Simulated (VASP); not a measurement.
# ZrRh3 (Pm-3m) in VASP: single point with PBEsol

Aim: the single point of ZrRh3 with PBEsol.

Program: VASP 6.6.1. These are calculated values, not measurements. Logs are shortened: lines on timing, memory, paths and dates and some standing lists are left out, and cuts for length are marked.

## Step 1: The cell of the first run

It takes space group Pm-3m (No. 221, cubic). Conventional cell: a = 3.927 Å, b = 3.927 Å, c = 3.927 Å, α = 90.00°, β = 90.00°, γ = 90.00°. Zr (site symmetry m-3m) has 12 Rh at 2.78 Å within 3.7 Å. Rh (site symmetry 4/mmm) has 4 Zr at 2.78 Å and 8 Rh at 2.78 Å within 3.7 Å.

## Step 2: Single point, PBEsol

File INCAR:

```
PREC = Accurate
ENCUT = 520
EDIFF = 1E-7
ISMEAR = -1
SIGMA = 0.1
LREAL = F
LASPH = T
NELM = 60
ALGO = Normal
ISIF = 2
LWAVE = F
LCHARG = T
GGA = PS
LELF = T
LVHAR = T
NBANDS = 36
```

File KPOINTS:

```
Automatic mesh
0
Gamma
  6 6 6
```

File POSCAR:

```
ZrRh3
1.0
    3.9270000000      0.0000000000      0.0000000000
    0.0000000000      3.9270000000      0.0000000000
    0.0000000000      0.0000000000      3.9270000000
Zr Rh
1 3
Direct
    0.0000000000      0.0000000000      0.0000000000
    0.0000000000      0.5000000000      0.5000000000
    0.5000000000      0.0000000000      0.5000000000
    0.5000000000      0.5000000000      0.0000000000
```

Potentials or basis: VASP PAW PBE potentials, release 64 (Zr_sv, Rh_pv).

Command:

```console
> cat potpaw_PBE.64/Zr_sv/POTCAR potpaw_PBE.64/Rh_pv/POTCAR > POTCAR
> mpirun -np 1 vasp_std > vasp.out
```

OUTCAR:

```text
PREC = Accurate
   ENCUT = 520
   EDIFF = 1E-7
   ISMEAR = -1
   LREAL = F
   LASPH = T
   NELM = 60
   ISIF = 2
   GGA = PS

 ion  position               nearest neighbor table
   1  0.000  0.000  0.000-   2 2.78   3 2.78   4 2.78   2 2.78   3 2.78   2 2.78   4 2.78   2 2.78
                             3 2.78   4 2.78   3 2.78   4 2.78
   2  0.000  0.500  0.500-   1 2.78   3 2.78   4 2.78   1 2.78   4 2.78   1 2.78   3 2.78   1 2.78
                             3 2.78   4 2.78   4 2.78   3 2.78
   3  0.500  0.000  0.500-   1 2.78   2 2.78   4 2.78   1 2.78   4 2.78   2 2.78   4 2.78   4 2.78
                             1 2.78   2 2.78   1 2.78   2 2.78
   4  0.500  0.500  0.000-   1 2.78   2 2.78   3 2.78   2 2.78   3 2.78   1 2.78   3 2.78   3 2.78
                             1 2.78   2 2.78   2 2.78   1 2.78

  LATTYP: Found a simple cubic cell.
 ALAT       =     3.9270000000

  Lattice vectors:

 A1 = (   3.9270000000,   0.0000000000,   0.0000000000)
 A2 = (   0.0000000000,   3.9270000000,   0.0000000000)
 A3 = (   0.0000000000,   0.0000000000,   3.9270000000)

Analysis of symmetry for initial positions (statically):
=====================================================================
 Subroutine PRICEL returns:
 Original cell was already a primitive cell.

 Routine SETGRP: Setting up the symmetry group for a
 simple cubic supercell.

 Subroutine GETGRP returns: Found 48 space group operations
 (whereof 48 operations were pure point group operations)
 out of a pool of 48 trial point group operations.

The static configuration has the point symmetry O_h .

Analysis of symmetry for dynamics (positions and initial velocities):
=====================================================================
 Subroutine PRICEL returns:
 Original cell was already a primitive cell.

 Routine SETGRP: Setting up the symmetry group for a
 simple cubic supercell.

 Subroutine GETGRP returns: Found 48 space group operations
 (whereof 48 operations were pure point group operations)
 out of a pool of 48 trial point group operations.

The dynamic configuration has the point symmetry O_h .

 Subroutine INISYM returns: Found 48 space group operations
 (whereof 48 operations are pure point group operations),
 and found     1 'primitive' translations

----------------------------------------------------------------------------------------

                                     Primitive cell

  volume of cell :      60.5596

  direct lattice vectors                    reciprocal lattice vectors
     3.927000000  0.000000000  0.000000000     0.254647313  0.000000000  0.000000000
     0.000000000  3.927000000  0.000000000     0.000000000  0.254647313  0.000000000
     0.000000000  0.000000000  3.927000000     0.000000000  0.000000000  0.254647313

  length of vectors
     3.927000000  3.927000000  3.927000000     0.254647313  0.254647313  0.254647313

  position of ions in fractional coordinates (direct lattice)
     0.000000000  0.000000000  0.000000000
     0.000000000  0.500000000  0.500000000
     0.500000000  0.000000000  0.500000000
     0.500000000  0.500000000  0.000000000

  ion indices of the primitive-cell ions
   primitive index   ion index
                 1           1
                 2           2
                 3           3
                 4           4

----------------------------------------------------------------------------------------

 KPOINTS: Automatic mesh

Automatic generation of k-mesh.
 Grid dimensions read from file:
 generate k-points for:    6    6    6

 Generating k-lattice:

  Cartesian coordinates                     Fractional coordinates (reciprocal lattice)
     0.042441219  0.000000000  0.000000000     0.166666667  0.000000000  0.000000000
     0.000000000  0.042441219  0.000000000     0.000000000  0.166666667  0.000000000
     0.000000000  0.000000000  0.042441219     0.000000000  0.000000000  0.166666667

  Length of vectors
     0.042441219  0.042441219  0.042441219

  Shift w.r.t. Gamma in fractional coordinates (k-lattice)
     0.000000000  0.000000000  0.000000000

 Subroutine IBZKPT returns following result:
 ===========================================

 Found     20 irreducible k-points:

 Following reciprocal coordinates:
            Coordinates               Weight
  0.000000  0.000000  0.000000      1.000000
  0.166667  0.000000  0.000000      6.000000
  0.333333  0.000000  0.000000      6.000000
  0.500000  0.000000  0.000000      3.000000
  0.166667  0.166667  0.000000     12.000000
  0.333333  0.166667  0.000000     24.000000
[... 12 lines left out ...]
  0.500000  0.500000  0.333333      6.000000
  0.500000  0.500000  0.500000      1.000000
   k-points           NKPTS =     20   k-points in BZ     NKDIM =     20   number of bands    NBANDS=     36
   number of dos      NEDOS =    301   number of ions     NIONS =      4
   total plane-waves  NPLWV =  27000
   dimension x,y,z NGX =    30 NGY =   30 NGZ =   30
   dimension x,y,z NGXF=    60 NGYF=   60 NGZF=   60
   ions per type =               1   3
   NGX,Y,Z   is equivalent  to a cutoff of  12.70, 12.70, 12.70 a.u.
   NGXF,Y,Z  is equivalent  to a cutoff of  25.40, 25.40, 25.40 a.u.
 SYSTEM =  unknown system
   PREC   = accura    normal or accurate (medium, high low for compatibility)
   ISTART =      0    job   : 0-new  1-cont  2-samecut
   ICHARG =      2    charge: 1-file 2-atom 10-const
   ISPIN  =      1    spin polarized calculation?
   LNONCOLLINEAR =      F non collinear calculations
   LSORBIT =      F    spin-orbit coupling
   LASPH  =      T    aspherical Exc in radial PAW
   ENCUT  =  520.0 eV  38.22 Ry    6.18 a.u.   7.30  7.30  7.30*2*pi/ulx,y,z
   NELM   =     60;   NELMIN=  2; NELMDL= -5     # of ELM steps
   EDIFF  = 0.1E-06   stopping-criterion for ELM
   LREAL  =      F    real-space projection
   EDIFFG = 0.1E-05   stopping-criterion for IOM
   NSW    =      0    number of steps for IOM
   IBRION =     -1    ionic relax: 0-MD 1-quasi-New 2-CG
   NFREE  =      0    steps in history (QN), initial steepest desc. (CG)
   ISIF   =      2    stress and relaxation
   ISYM   =      2    0-nonsym 1-usesym 2-fastsym
   POTIM  = 0.5000    time-step for ionic-motion
   TEBEG  =    0.0;   TEEND  =   0.0 temperature during run
   PSTRESS=    0.0 pullay stress
   NELECT =      57.0000    total number of electrons
   NUPDOWN=      -1.0000    fix difference up-down
   EMIN   =  10.00;   EMAX   =-10.00  energy-range for DOS
   EFERMI =   0.00;   METHOD = LEGACY
   ISMEAR =    -1;   SIGMA  =   0.10  broadening in eV -4-tet -1-fermi 0-gaus
   EFERMI_NEDOS =   21; number of points for ismear=-14 and -15
   IALGO  =     38    algorithm
   IMIX   =      4    mixing-type and parameters
     AMIX     =   0.40;   BMIX     =  1.00
     AMIX_MAG =   1.60;   BMIX_MAG =  1.00
  volume/ion in A,a.u.               =      15.14       102.17
  Fermi-wavevector in a.u.,A,eV,Ry     =   1.604374  3.031827 35.021602  2.574015
  Thomas-Fermi vector in A             =   2.700889
   LORBIT       =      0    0 simple, 1 ext, 2 COOP (PROOUT), +10 PAW based schemes
   GGA     = PS    functional components
   LHFCALC =     F    Hartree Fock is set to
   AEXX    =    0.0000 exact exchange contribution
   IVDW    =     0    specifies the selected vdW correction
   LEPSILON=     F    determine dielectric tensor
   LRPA    =     F    only Hartree local field effects (RPA)
 non-spin polarized calculation
  energy-cutoff  :      520.00
  volume of cell :       60.56
 maximum number of plane-waves:      1654
 NGX is ok and might be reduce to    30
   NGX = 15   NGY = 15   NGZ = 15

 number of electron      56.9999979 magnetization

 Free energy of the ion-electron system (eV)
  ---------------------------------------------------
  ext. energy  EPLUGINS =         0.00000000
  ---------------------------------------------------
  free energy    TOTEN  =       -36.31707153 eV

  energy without entropy =      -36.19920729  energy(sigma->0) =      -36.25813941

 E-fermi :  11.1433     XC(G=0): -13.5379

 val. band max:       11.1288490156   @ k =   0.3333   0.0000   0.0000
 cond. band min:      11.1622825063   @ k =   0.3333   0.1667   0.1667
 fundamental gap:      0.0334334906
 Fermi energy:        11.1432666253

 k-point     1 :       0.0000    0.0000    0.0000
  band No.  band energies     occupation
      1     -37.1591      2.00000
      2     -35.1275      2.00000
      3     -35.1275      2.00000
      4     -35.1275      2.00000
      5     -34.9214      2.00000
      6     -34.9214      2.00000
[... 28 lines left out ...]
     35      16.4569      0.00000
     36      16.4569      0.00000

 k-point     2 :       0.1667    0.0000    0.0000
  band No.  band energies     occupation
      1     -37.1648      2.00000
      2     -35.1135      2.00000
      3     -35.1135      2.00000
      4     -35.0998      2.00000
      5     -34.9258      2.00000
      6     -34.9258      2.00000
[... 28 lines left out ...]
     35      16.4010      0.00000
     36      17.4374      0.00000

 k-point     3 :       0.3333    0.0000    0.0000
  band No.  band energies     occupation
      1     -37.1762      2.00000
      2     -35.0798      2.00000
      3     -35.0798      2.00000
      4     -35.0277      2.00000
      5     -34.9399      2.00000
      6     -34.9399      2.00000
[... 28 lines left out ...]
     35      16.3037      0.00000
     36      19.4061      0.00000
[... 586 lines left out ...]
 k-point    19 :       0.5000    0.5000    0.3333
  band No.  band energies     occupation
      1     -37.1573      2.00000
      2     -35.1854      2.00000
      3     -35.1069      2.00000
      4     -35.0947      2.00000
      5     -35.0947      2.00000
      6     -34.8175      2.00000
[... 28 lines left out ...]
     35      15.3037      0.00000
     36      15.5885      0.00000

 k-point    20 :       0.5000    0.5000    0.5000
  band No.  band energies     occupation
      1     -37.1496      2.00000
      2     -35.2121      2.00000
      3     -35.1165      2.00000
      4     -35.1165      2.00000
      5     -35.1165      2.00000
      6     -34.7965      2.00000
[... 28 lines left out ...]
     35      14.3916      0.00000
     36      15.7034      0.00000

------------------------ aborting loop because EDIFF is reached ----------------------------------------

  FORCE on cell =-STRESS in cart. coord.  units (eV):
  Direction    XX          YY          ZZ          XY          YZ          ZX
  --------------------------------------------------------------------------------------
  -------------------------------------------------------------------------------------
  Total       -1.3882930     -1.3882930     -1.3882930      0.0000000      0.0000000     -0.0000000
  in kB      -36.7289918    -36.7289918    -36.7289918      0.0000000      0.0000000     -0.0000000
  external PRESSURE =     -36.7289918 kB  Pullay stress =       0.0000000 kB

 VOLUME and BASIS-vectors are now :
 -----------------------------------------------------------------------------
  energy-cutoff  :      520.00
  volume of cell :       60.56
      direct lattice vectors                 reciprocal lattice vectors
     3.927000000  0.000000000  0.000000000     0.254647313  0.000000000  0.000000000
     0.000000000  3.927000000  0.000000000     0.000000000  0.254647313  0.000000000
     0.000000000  0.000000000  3.927000000     0.000000000  0.000000000  0.254647313

 POSITION                                       TOTAL-FORCE (eV/Angst)
 -----------------------------------------------------------------------------------
      0.00000      0.00000      0.00000         0.000000      0.000000      0.000000
      0.00000      1.96350      1.96350         0.000000      0.000000      0.000000
      1.96350      0.00000      1.96350         0.000000      0.000000      0.000000
      1.96350      1.96350      0.00000         0.000000      0.000000      0.000000
 -----------------------------------------------------------------------------------
    total drift:                                0.000000      0.000000     -0.000000

  FREE ENERGIE OF THE ION-ELECTRON SYSTEM (eV)
  ---------------------------------------------------
  free  energy   TOTEN  =       -36.3170715325 eV

  energy  without entropy=      -36.1992072931  energy(sigma->0) =      -36.25813941
```

Wall time 44 s (1 thread of Intel Xeon 8259CL, shared host); peak memory 0.19 GiB.

What came out:

```
Free energy : -36.3171 eV
Pressure    : -3.7 GPa
```

Caveat: the PAW data sets were made with another functional, which shifts forces and pressure a little.
